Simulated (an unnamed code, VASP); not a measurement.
# Er (hcp): VASP beside the unnamed code, part 2 of 2

Wanted: the spread between two codes on one cell, functional and k mesh. The cell is taken from a series of runs on this material, whose earlier steps may have relaxed, scaled, displaced or heated it; both programs get it as it stands.

VASP 6.6.1 and the unnamed code.

So far. Step 2 (unnamed code: single point, B3LYP): The run ends at a pressure of 1.28 GPa.

In doubt: where a d or f shell is part filled, a hybrid can land on a higher state (step 2), so the values of those runs are not to be relied on; a part-filled 4f shell, where there is one, can sit in one of many states (step 2), so energies may not be the lowest and differences between runs may mislead; derivatives with an open 4f shell can jump between states (step 2), which bears on forces and vibrations.

## (3) VASP: single point, B3LYP

Level of this step: B3LYP, spin-polarised from a ferromagnetic start; plane waves and PAW (Er) (VASP).

The same cell, functional (in two slightly different forms), mesh and smearing now go to VASP, with its own data sets.

Lines of VASP's logs that name or quote its potential files are left out.

The run reads the wave functions of an earlier VASP run, which isn't shown here.

INCAR reads:

```
SYSTEM = Er
PREC = Accurate
ENCUT = 460
EDIFF = 1E-06
NELM = 100
ISMEAR = -1
SIGMA = 0.05
LREAL = .FALSE.
ALGO = Normal
LHFCALC = .TRUE.
AEXX = 0.2
GGA = B3
AGGAX = 0.72
AGGAC = 0.81
ALDAC = 0.19
LASPH = .TRUE.
NBANDS = 33
ISPIN = 2
MAGMOM = 3.37 3.37
LMAXMIX = 6
PRECFOCK = Fast
LORBIT = 11
LWAVE = .FALSE.
LCHARG = .FALSE.
KPAR = 16
ISIF = 2
```

POSCAR reads:

```
Er
1.0
    3.5728421907      0.0000000000      0.0000000000
   -1.7864210953      3.0941721008      0.0000000000
    0.0000000000      0.0000000000      5.6969451094
Er
2
Direct
    0.3333333333      0.6666666667      0.2500000000
    0.6666666667      0.3333333333      0.7500000000
```

KPOINTS reads:

```
Automatic mesh
0
Gamma
7 7 4
0 0 0
```

PAW data sets: Er (PBE family, release 64).

The run is started by

```
> mpirun -np 16 vasp_std
```

Numbers of over 12 decimals in the logs are rounded to 6 here.

The log of the run:

```text
[banner, memory and clock lines left out]
running   16 mpi-ranks, on    1 nodes
 distrk:  each k-point on    1 cores,   16 groups
 distr:  one band on    1 cores,    1 groups

 POSCAR found type information on POSCAR Er
 POSCAR found :  1 types and       2 ions
|                                                                             |
|           W    W    AA    RRRRR   N    N  II  N    N   GGGG   !!!           |
|           W    W   A  A   R    R  NN   N  II  NN   N  G    G  !!!           |
|           W    W  A    A  R    R  N N  N  II  N N  N  G       !!!           |
|           W WW W  AAAAAA  RRRRR   N  N N  II  N  N N  G  GGG   !            |
|           WW  WW  A    A  R   R   N   NN  II  N   NN  G    G                |
|           W    W  A    A  R    R  N    N  II  N    N   GGGG   !!!           |
|                                                                             |
|     For optimal performance we recommend to set                             |
|       NCORE = 2 up to number-of-cores-per-socket                            |
|     NCORE specifies how many cores store one orbital (NPAR=cpu/NCORE).      |
|     This setting can greatly improve the performance of VASP for DFT.       |
|     The default, NCORE=1 might be grossly inefficient on modern             |
|     multi-core architectures or massively parallel machines. Do your        |
|     Unfortunately you need to use the default for GW and RPA                |
|     calculations (for HF NCORE is supported but not extensively tested      |
|     yet).                                                                   |
|                                                                             |

|                                                                             |
|               ----> ADVICE to this user running VASP <----                  |
|                                                                             |
|     You enforced a specific xc type in the INCAR file but a different       |
|     [... a line on the potential file left out ...]
|     I HOPE YOU KNOW WHAT YOU ARE DOING!                                     |
|                                                                             |

 LDA part: xc-table for (Slater(with rela. corr.)+VWN3), standard interpolation
 found WAVECAR, reading the header
 POSCAR, INCAR and KPOINTS ok, starting setup
 FFT: planning ... GRIDC
 FFT: planning ... GRID_SOFT
 FFT: planning ... GRID
 reading WAVECAR
 the WAVECAR file was read successfully
 initial charge from wavefunction
 entering main loop
       N       E                     dE             d eps       ncg     rms          rms(c)
DAV:   1    -0.199210668616E+02   -0.19921E+02   -0.44067E+00  4120   0.662E+01    0.976E+00
DAV:   2    -0.200561747700E+02   -0.13511E+00   -0.58188E+00  4628   0.588E+01    0.186E+01
DAV:   3    -0.201400713331E+02   -0.83897E-01   -0.53546E-01  5238   0.248E+01    0.104E+01
DAV:   4    -0.201887076672E+02   -0.48636E-01   -0.29762E-01  5453   0.115E+01    0.507E+00
DAV:   5    -0.201915406706E+02   -0.28330E-02   -0.24538E-01  4804   0.129E+01    0.515E+00
DAV:   6    -0.201914244324E+02    0.11624E-03   -0.67648E-02  4637   0.761E+00    0.200E+00
DAV:   7    -0.201934806899E+02   -0.20563E-02   -0.23692E-02  5938   0.289E+00    0.266E+00
DAV:   8    -0.201941353058E+02   -0.65462E-03   -0.51742E-03  6233   0.672E-01    0.160E+00
DAV:   9    -0.201942560195E+02   -0.12071E-03   -0.61392E-04  6255   0.315E-01    0.100E+00
DAV:  10    -0.201942879357E+02   -0.31916E-04   -0.14927E-04  6118   0.229E-01    0.693E-01
DAV:  11    -0.201942986180E+02   -0.10682E-04   -0.47761E-05  6156   0.123E-01    0.397E-01
DAV:  12    -0.201943035756E+02   -0.49576E-05   -0.18206E-05  5724   0.873E-02    0.281E-01
DAV:  13    -0.201943053141E+02   -0.17385E-05   -0.50722E-06  4016   0.365E-02    0.164E-01
DAV:  14    -0.201943062668E+02   -0.95275E-06   -0.22879E-06  3370   0.234E-02
   1 F= -.20194306E+02 E0= -.20190923E+02  d E =-.676688E-02  mag=     4.3034
```

OUTCAR, selected parts (step 3):

```text
ion  position               nearest neighbor table
   1  0.333  0.667  0.250-   2 3.52   2 3.52   2 3.52   2 3.52   2 3.52   2 3.52
   2  0.667  0.333  0.750-   1 3.52   1 3.52   1 3.52   1 3.52   1 3.52   1 3.52

  LATTYP: Found a hexagonal cell.
 ALAT       =     3.5728421907
 C/A-ratio  =     1.5945135008

 Subroutine GETGRP returns: Found 24 space group operations
 (whereof 12 operations were pure point group operations)

The static configuration has the point symmetry D_3d.
 The point group associated with its full space group is D_6h.

 Found     24 irreducible k-points:

   k-points           NKPTS =     24   k-points in BZ     NKDIM =    196   number of bands    NBANDS=     33

   dimension x,y,z NGX =    28 NGY =   28 NGZ =   40
   dimension x,y,z NGXF=    56 NGYF=   56 NGZF=   80

   ENCUT  =  460.0 eV  33.81 Ry    5.81 a.u.   6.25  6.25  9.96*2*pi/ulx,y,z

   NELECT =      44.0000    total number of electrons

 k-points in reciprocal lattice and weights: Automatic mesh
   0.00000000  0.00000000  0.00000000       0.005
   0.14285714  0.00000000  0.00000000       0.031
   0.28571429  0.00000000  0.00000000       0.031
   0.42857143 -0.00000000  0.00000000       0.031
   0.14285714  0.14285714  0.00000000       0.031
   0.28571429  0.14285714  0.00000000       0.061
   0.42857143  0.14285714  0.00000000       0.031
   0.28571429  0.28571429  0.00000000       0.031
   0.00000000  0.00000000  0.25000000       0.010
[...]
0.42857143  0.14285714  0.50000000       0.031
   0.28571429  0.28571429  0.50000000       0.031

  exchange ACFDT corr.  =         0.00000000  see jH, gK, PRB 81, 115126

 average (electrostatic) potential at core
       1 -29.9386       2 -29.9386

 E-fermi :   2.7030

 spin component 1
 k-point     1 :       0.0000    0.0000    0.0000
  band No.  band energies     occupation
    ...
     20       0.0473      1.00000
     21       0.0473      1.00000
     22       0.1296      1.00000
     23       0.1296      1.00000
     24       0.4481      1.00000
     25       4.3391      0.00000
     26       6.0320      0.00000
     27       6.0320      0.00000
     28       6.3144      0.00000
     29       6.8107      0.00000
    ...

 k-point     2 :       0.1429    0.0000    0.0000
  band No.  band energies     occupation
    ...
     20       0.0412      1.00000
     21       0.0436      1.00000
     22       0.1114      1.00000
     23       0.1319      1.00000
     24       1.0446      1.00000
     25       3.9360      0.00000
     26       5.0601      0.00000
     27       6.1847      0.00000
     28       6.5359      0.00000
     29       6.9298      0.00000
    ...

 k-point     3 :       0.2857    0.0000    0.0000
  band No.  band energies     occupation
    ...
     20       0.0412      1.00000
     21       0.0684      1.00000
     22       0.0791      1.00000
     23       0.1378      1.00000
     24       2.1028      0.99999
     25       3.0864      0.00047
     26       3.9756      0.00000
     27       5.4455      0.00000
     28       6.0026      0.00000
     29       6.3538      0.00000
    ...

 k-point     4 :       0.4286   -0.0000    0.0000
  band No.  band energies     occupation
    ...
     21       0.0990      1.00000
     22       0.1429      1.00000
     23       0.3738      1.00000
     24       1.7755      1.00000
     25       2.1689      0.99998
     26       3.5172      0.00000
     27       5.4675      0.00000
     28       5.8807      0.00000
     29       6.0134      0.00000
     30       9.6960      0.00000
    ...

 k-point     5 :       0.1429    0.1429    0.0000
  band No.  band energies     occupation
    ...
     20       0.0490      1.00000
     21       0.0512      1.00000
     22       0.0948      1.00000
     23       0.1280      1.00000
     24       2.0028      1.00000
     25       3.3428      0.00000
     26       4.1124      0.00000
     27       5.5238      0.00000
     28       6.0500      0.00000
     29       6.6787      0.00000
    ...

 k-point     6 :       0.2857    0.1429    0.0000
  band No.  band energies     occupation
    ...
     21       0.0852      1.00000
     22       0.1144      1.00000
     23       0.1269      1.00000
     24       2.4040      0.99748
     25       2.4973      0.98390
     26       3.4952      0.00000
     27       5.4083      0.00000
     28       5.5341      0.00000
     29       5.9560      0.00000
     30       8.4226      0.00000
    ...

  Total        2.2477456      2.2477456      2.6530186      0.0000000     -0.0000000      0.0000000
  in kB       57.1817443     57.1817442     67.4917282      0.0000000     -0.0000000      0.0000000
  external PRESSURE =      60.6184056 kB  Pullay stress =       0.0000000 kB

  energy-cutoff  :      460.00
  volume of cell :       62.98
      direct lattice vectors                 reciprocal lattice vectors
     3.572842191  0.000000000  0.000000000     0.279889216  0.161594114  0.000000000
    -1.786421095  3.094172101  0.000000000     0.000000000  0.323188229  0.000000000
     0.000000000  0.000000000  5.696945109     0.000000000  0.000000000  0.175532672

 POSITION                                       TOTAL-FORCE (eV/Angst)
 -----------------------------------------------------------------------------------
     -0.00000      2.06278      1.42424         0.000000      0.000000     -0.000000
      1.78642      1.03139      4.27271        -0.000000     -0.000000      0.000000
 -----------------------------------------------------------------------------------
    total drift:                                0.000004     -0.000026      0.000001

  FREE ENERGIE OF THE ION-ELECTRON SYSTEM (eV)
  ---------------------------------------------------
  free  energy   TOTEN  =       -20.1943062668 eV

  energy  without entropy=      -20.1875393840  energy(sigma->0) =      -20.19092283

 total charge
# of ion       s       p       d       f       tot
--------------------------------------------------
    1        2.138   5.777   0.298  11.607  19.820
    2        2.138   5.777   0.298  11.607  19.820
--------------------------------------------------
tot          4.275  11.555   0.595  23.214  39.639

 magnetization (x)
# of ion       s       p       d       f       tot
--------------------------------------------------
    1        0.000  -0.022   0.003   2.168   2.150
    2        0.000  -0.022   0.003   2.168   2.150
--------------------------------------------------
tot          0.001  -0.043   0.005   4.337   4.300

[... 6 further parts left out ...]
```

The run ends at a pressure of 6.06 GPa.

## (4) Side by side

Known differences besides the potentials themselves: exact exchange at q = 0 is treated differently, which shows on coarse meshes; VASP keeps PBE cores, the unnamed code makes them for the functional; the cutoff is 420 eV in the unnamed code and 460 eV in VASP; VASP's log shows a relativistic correction to its local exchange, the unnamed code's none; VASP takes a coarser grid for exact exchange (PRECFOCK = Fast); site moments are counted in spheres of each program's own size. Total energies have different zeros and are not compared.

The two programs side by side:

```csv
quantity,unnamed code,VASP,difference
pressure (GPa),1.28,6.06,-4.78
total moment (μB),7.25,4.30,+2.95
moment on Er1 (μB),3.37,2.15,+1.22
moment on Er2 (μB),3.37,2.15,+1.22
```

VASP's last cycles still show a density residual of 2e-02, so its state may not be settled. The two runs ended with unlike total or site moments, perhaps in different magnetic states; the other differences may follow from that, so they don't measure the programs' precision.

## (5) Outcome

| Item | Value |
| --- | --- |
| difference in total moment (single point, B3LYP) | 3.0 μB |
| difference in pressure (single point, B3LYP) | -4.8 GPa |

What this shows: The difference in pressure is -4.8 GPa (single point, B3LYP), beyond the 1 GPa picked in this series as the mark of a large difference. The runs of the single point, B3LYP pair ended with unlike moments, so it says little about numerical agreement. By the marks of this series, far apart in the single point, B3LYP pair: the difference in pressure, -4.8 GPa. What causes the difference of the single point, B3LYP pair stays open here. How closely two codes agree says nothing of how well the functional describes the real material.

[Lines on the potential files, build, host, timing and source positions are cut from VASP's logs without a mark.]

[Logs are printed without paths, hosts, clocks, repeated set-up lines and the standing remarks that a program may print on its own settings, such as how far it seeks lower states.]

[Hosts, paths, dates, database ids (printed as entryN), source tags and the programs' standing remarks are cut or masked in the printed files.]

[VASP runs that did not converge can be left out without a line of their own.]
